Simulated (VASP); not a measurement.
# LaHg (Pm-3m) in VASP: a series of runs, part 2 of 2

VASP 6.6.1. The steps go on from the part before.

## (4) Single point, PBEsol

Contents of INCAR:

```
ALGO     = Normal         # electronic algorithm
EDIFF    = 1E-7           # SCF threshold, eV
ENCUT    = 520            # plane-wave cutoff, eV
GGA      = PS             # functional
ISIF     = 2              # what is computed and relaxed
ISMEAR   = 1              # smearing method
LASPH    = T              # aspherical terms in the spheres
LCHARG   = F              # write CHGCAR
LREAL    = F              # projectors in reciprocal space
LWAVE    = F              # write WAVECAR
NBANDS   = 18             # bands
NELM     = 80             # most SCF steps
PREC     = Accurate       # precision mode
SIGMA    = 0.15           # smearing width, eV
```

Contents of KPOINTS:

```
k-points
0
Gamma
  7 7 7
```

Contents of POSCAR:

```
LaHg
1.0
    3.8640000000      0.0000000000      0.0000000000
    0.0000000000      3.8640000000      0.0000000000
    0.0000000000      0.0000000000      3.8640000000
La Hg
1 1
Direct
    0.5000000000      0.5000000000      0.5000000000
    0.0000000000      0.0000000000      0.0000000000
```

Potentials or basis: VASP PAW PBE potentials, release 64 (La, Hg).

On the command line:

```
$ cat potpaw_PBE.64/La/POTCAR potpaw_PBE.64/Hg/POTCAR > POTCAR
$ mpirun -np 1 vasp_std > vasp.out
```

OUTCAR:

```text
EDIFF = 1E-7
   ENCUT = 520
   GGA = PS
   ISIF = 2
   ISMEAR = 1
   LASPH = T
   LREAL = F
   NELM = 80
   PREC = Accurate

 ion  position               nearest neighbor table
   1  0.500  0.500  0.500-   2 3.35   2 3.35   2 3.35   2 3.35   2 3.35   2 3.35   2 3.35   2 3.35

   2  0.000  0.000  0.000-   1 3.35   1 3.35   1 3.35   1 3.35   1 3.35   1 3.35   1 3.35   1 3.35

  LATTYP: Found a simple cubic cell.
 ALAT       =     3.8640000000

  Lattice vectors:

 A1 = (   3.8640000000,   0.0000000000,   0.0000000000)
 A2 = (   0.0000000000,   3.8640000000,   0.0000000000)
 A3 = (   0.0000000000,   0.0000000000,   3.8640000000)

Analysis of symmetry for initial positions (statically):
=====================================================================
 Subroutine PRICEL returns:
 Original cell was already a primitive cell.

 Routine SETGRP: Setting up the symmetry group for a
 simple cubic supercell.

 Subroutine GETGRP returns: Found 48 space group operations
[... 156 lines left out ...]
  ---------------------------------------------------
  free energy    TOTEN  =        -7.01591648 eV

  energy without entropy =       -7.01358101  energy(sigma->0) =       -7.01513799

 E-fermi :   6.4896     XC(G=0): -10.4549

 val. band max:        6.4364308048   @ k =   0.1429   0.0000   0.0000
 cond. band min:       6.5371570016   @ k =   0.2857   0.2857   0.1429
 fundamental gap:      0.1007261968
 Fermi energy:         6.4895962306

 k-point     1 :       0.0000    0.0000    0.0000
  band No.  band energies     occupation
      1     -26.6309      2.00000
      2     -10.0520      2.00000
      3     -10.0520      2.00000
      4     -10.0520      2.00000
      5      -1.0712      2.00000
      6      -1.0712      2.00000
[... 397 lines left out ...]
      5      -0.7647      2.00000
      6      -0.7076      2.00000
[... 10 lines left out ...]
     17       8.3399     -0.00000
     18       8.3554     -0.00000

------------------------ aborting loop because EDIFF is reached ----------------------------------------

  FORCE on cell =-STRESS in cart. coord.  units (eV):
  Direction    XX          YY          ZZ          XY          YZ          ZX
  --------------------------------------------------------------------------------------
  -------------------------------------------------------------------------------------
  Total       -0.4056336     -0.4056336     -0.4056336      0.0000000     -0.0000000      0.0000000
  in kB      -11.2650494    -11.2650494    -11.2650494      0.0000000     -0.0000000      0.0000000
  external PRESSURE =     -11.2650494 kB  Pullay stress =       0.0000000 kB

 VOLUME and BASIS-vectors are now :
 -----------------------------------------------------------------------------
  energy-cutoff  :      520.00
  volume of cell :       57.69
      direct lattice vectors                 reciprocal lattice vectors
     3.864000000  0.000000000  0.000000000     0.258799172  0.000000000  0.000000000
     0.000000000  3.864000000  0.000000000     0.000000000  0.258799172  0.000000000
     0.000000000  0.000000000  3.864000000     0.000000000  0.000000000  0.258799172

 POSITION                                       TOTAL-FORCE (eV/Angst)
 -----------------------------------------------------------------------------------
      1.93200      1.93200      1.93200         0.000000      0.000000      0.000000
      0.00000      0.00000      0.00000         0.000000      0.000000      0.000000
 -----------------------------------------------------------------------------------
    total drift:                                0.000000     -0.000000     -0.000000

  FREE ENERGIE OF THE ION-ELECTRON SYSTEM (eV)
  ---------------------------------------------------
  free  energy   TOTEN  =        -7.0159164831 eV

  energy  without entropy=       -7.0135810137  energy(sigma->0) =       -7.01513799
```

OSZICAR:

```text
N       E                     dE             d eps       ncg     rms          rms(c)
DAV:   1     0.203030312276E+03    0.20303E+03   -0.96135E+03   752   0.183E+03
DAV:   2     0.207613558515E+02   -0.18227E+03   -0.16998E+03   904   0.269E+02
DAV:   3    -0.568117104807E+01   -0.26443E+02   -0.25382E+02   952   0.137E+02
DAV:   4    -0.747200556395E+01   -0.17908E+01   -0.17668E+01  1356   0.318E+01
DAV:   5    -0.754256800543E+01   -0.70562E-01   -0.69871E-01   932   0.460E+00    0.422E+00
DAV:   6    -0.702959600530E+01    0.51297E+00   -0.28683E+00  1170   0.136E+01    0.303E+00
DAV:   7    -0.702495757801E+01    0.46384E-02   -0.14508E-01  1048   0.295E+00    0.163E+00
DAV:   8    -0.701580546933E+01    0.91521E-02   -0.19760E-02  1168   0.122E+00    0.168E-01
DAV:   9    -0.701560983699E+01    0.19563E-03   -0.18799E-03  1280   0.372E-01    0.670E-02
DAV:  10    -0.701583313795E+01   -0.22330E-03   -0.98861E-04  1160   0.220E-01    0.483E-02
DAV:  11    -0.701587490580E+01   -0.41768E-04   -0.17770E-04  1312   0.771E-02    0.337E-02
DAV:  12    -0.701591541935E+01   -0.40514E-04   -0.41953E-04  1072   0.131E-01    0.101E-02
DAV:  13    -0.701591521209E+01    0.20726E-06   -0.27682E-05  1400   0.472E-02    0.635E-03
DAV:  14    -0.701591637683E+01   -0.11647E-05   -0.17973E-05   960   0.238E-02    0.759E-04
DAV:  15    -0.701591648732E+01   -0.11050E-06   -0.15256E-06  1344   0.780E-03    0.642E-04
DAV:  16    -0.701591648309E+01    0.42378E-08   -0.18252E-07   880   0.235E-03
   1 F= -.70159165E+01 E0= -.70151380E+01  d E =-.233547E-02
```

stdout:

```text
POSCAR found type information on POSCAR LaHg
 POSCAR found :  2 types and       2 ions
 scaLAPACK will be used
 -----------------------------------------------------------------------------
|                                                                             |
|                                                                             |
|     You enforced a specific xc type in the INCAR file but a different       |
|     I HOPE YOU KNOW WHAT YOU ARE DOING!                                     |
|                                                                             |
 -----------------------------------------------------------------------------

 LDA part: xc-table for (Slater+PW92), standard interpolation
 POSCAR, INCAR and KPOINTS ok, starting setup
 FFT: planning ... GRIDC
 FFT: planning ... GRID_SOFT
 FFT: planning ... GRID
 WAVECAR not read
 entering main loop
```

It took 41 s on 1 thread of Intel Xeon 8259CL, shared host; peak memory 0.19 GiB.

Results:

| Item | Value |
| --- | --- |
| Free energy | -7.0159 eV |
| Pressure | -1.1 GPa |
| Band gap on the k mesh | zero (an odd number of electrons rules out a gap without spin polarisation) |

Caveat: the PAW data sets were made with another functional, which shifts forces and pressure a little; spin-orbit coupling is left out, which moves the levels of the heavy elements.

## (5) Summary

| level | potentials or basis | gap on the mesh (eV) | pressure (GPa) |
| --- | --- | --- | --- |
| LDA | VASP PAW LDA potentials, release 64 (La, Hg) | none | -2.9 |
| BLYP | VASP PAW PBE potentials, release 64 (La, Hg) | none | 5.9 |
| PBEsol | VASP PAW PBE potentials, release 64 (La, Hg) | none | -1.1 |

Alike in all rows: task single point; no spin polarisation; cell as given; k mesh 7 × 7 × 7; cutoff (eV) 520; smearing methfessel-paxton 0.15 eV.

Caveats: spin-orbit coupling is left out, which moves the levels of the heavy elements; the PAW data sets were made with another functional, which shifts forces and pressure a little (at least some runs); the cell stands under pressure (at least some runs).

Total energies depend on the potentials used, so only differences within one code and one set of settings carry meaning.
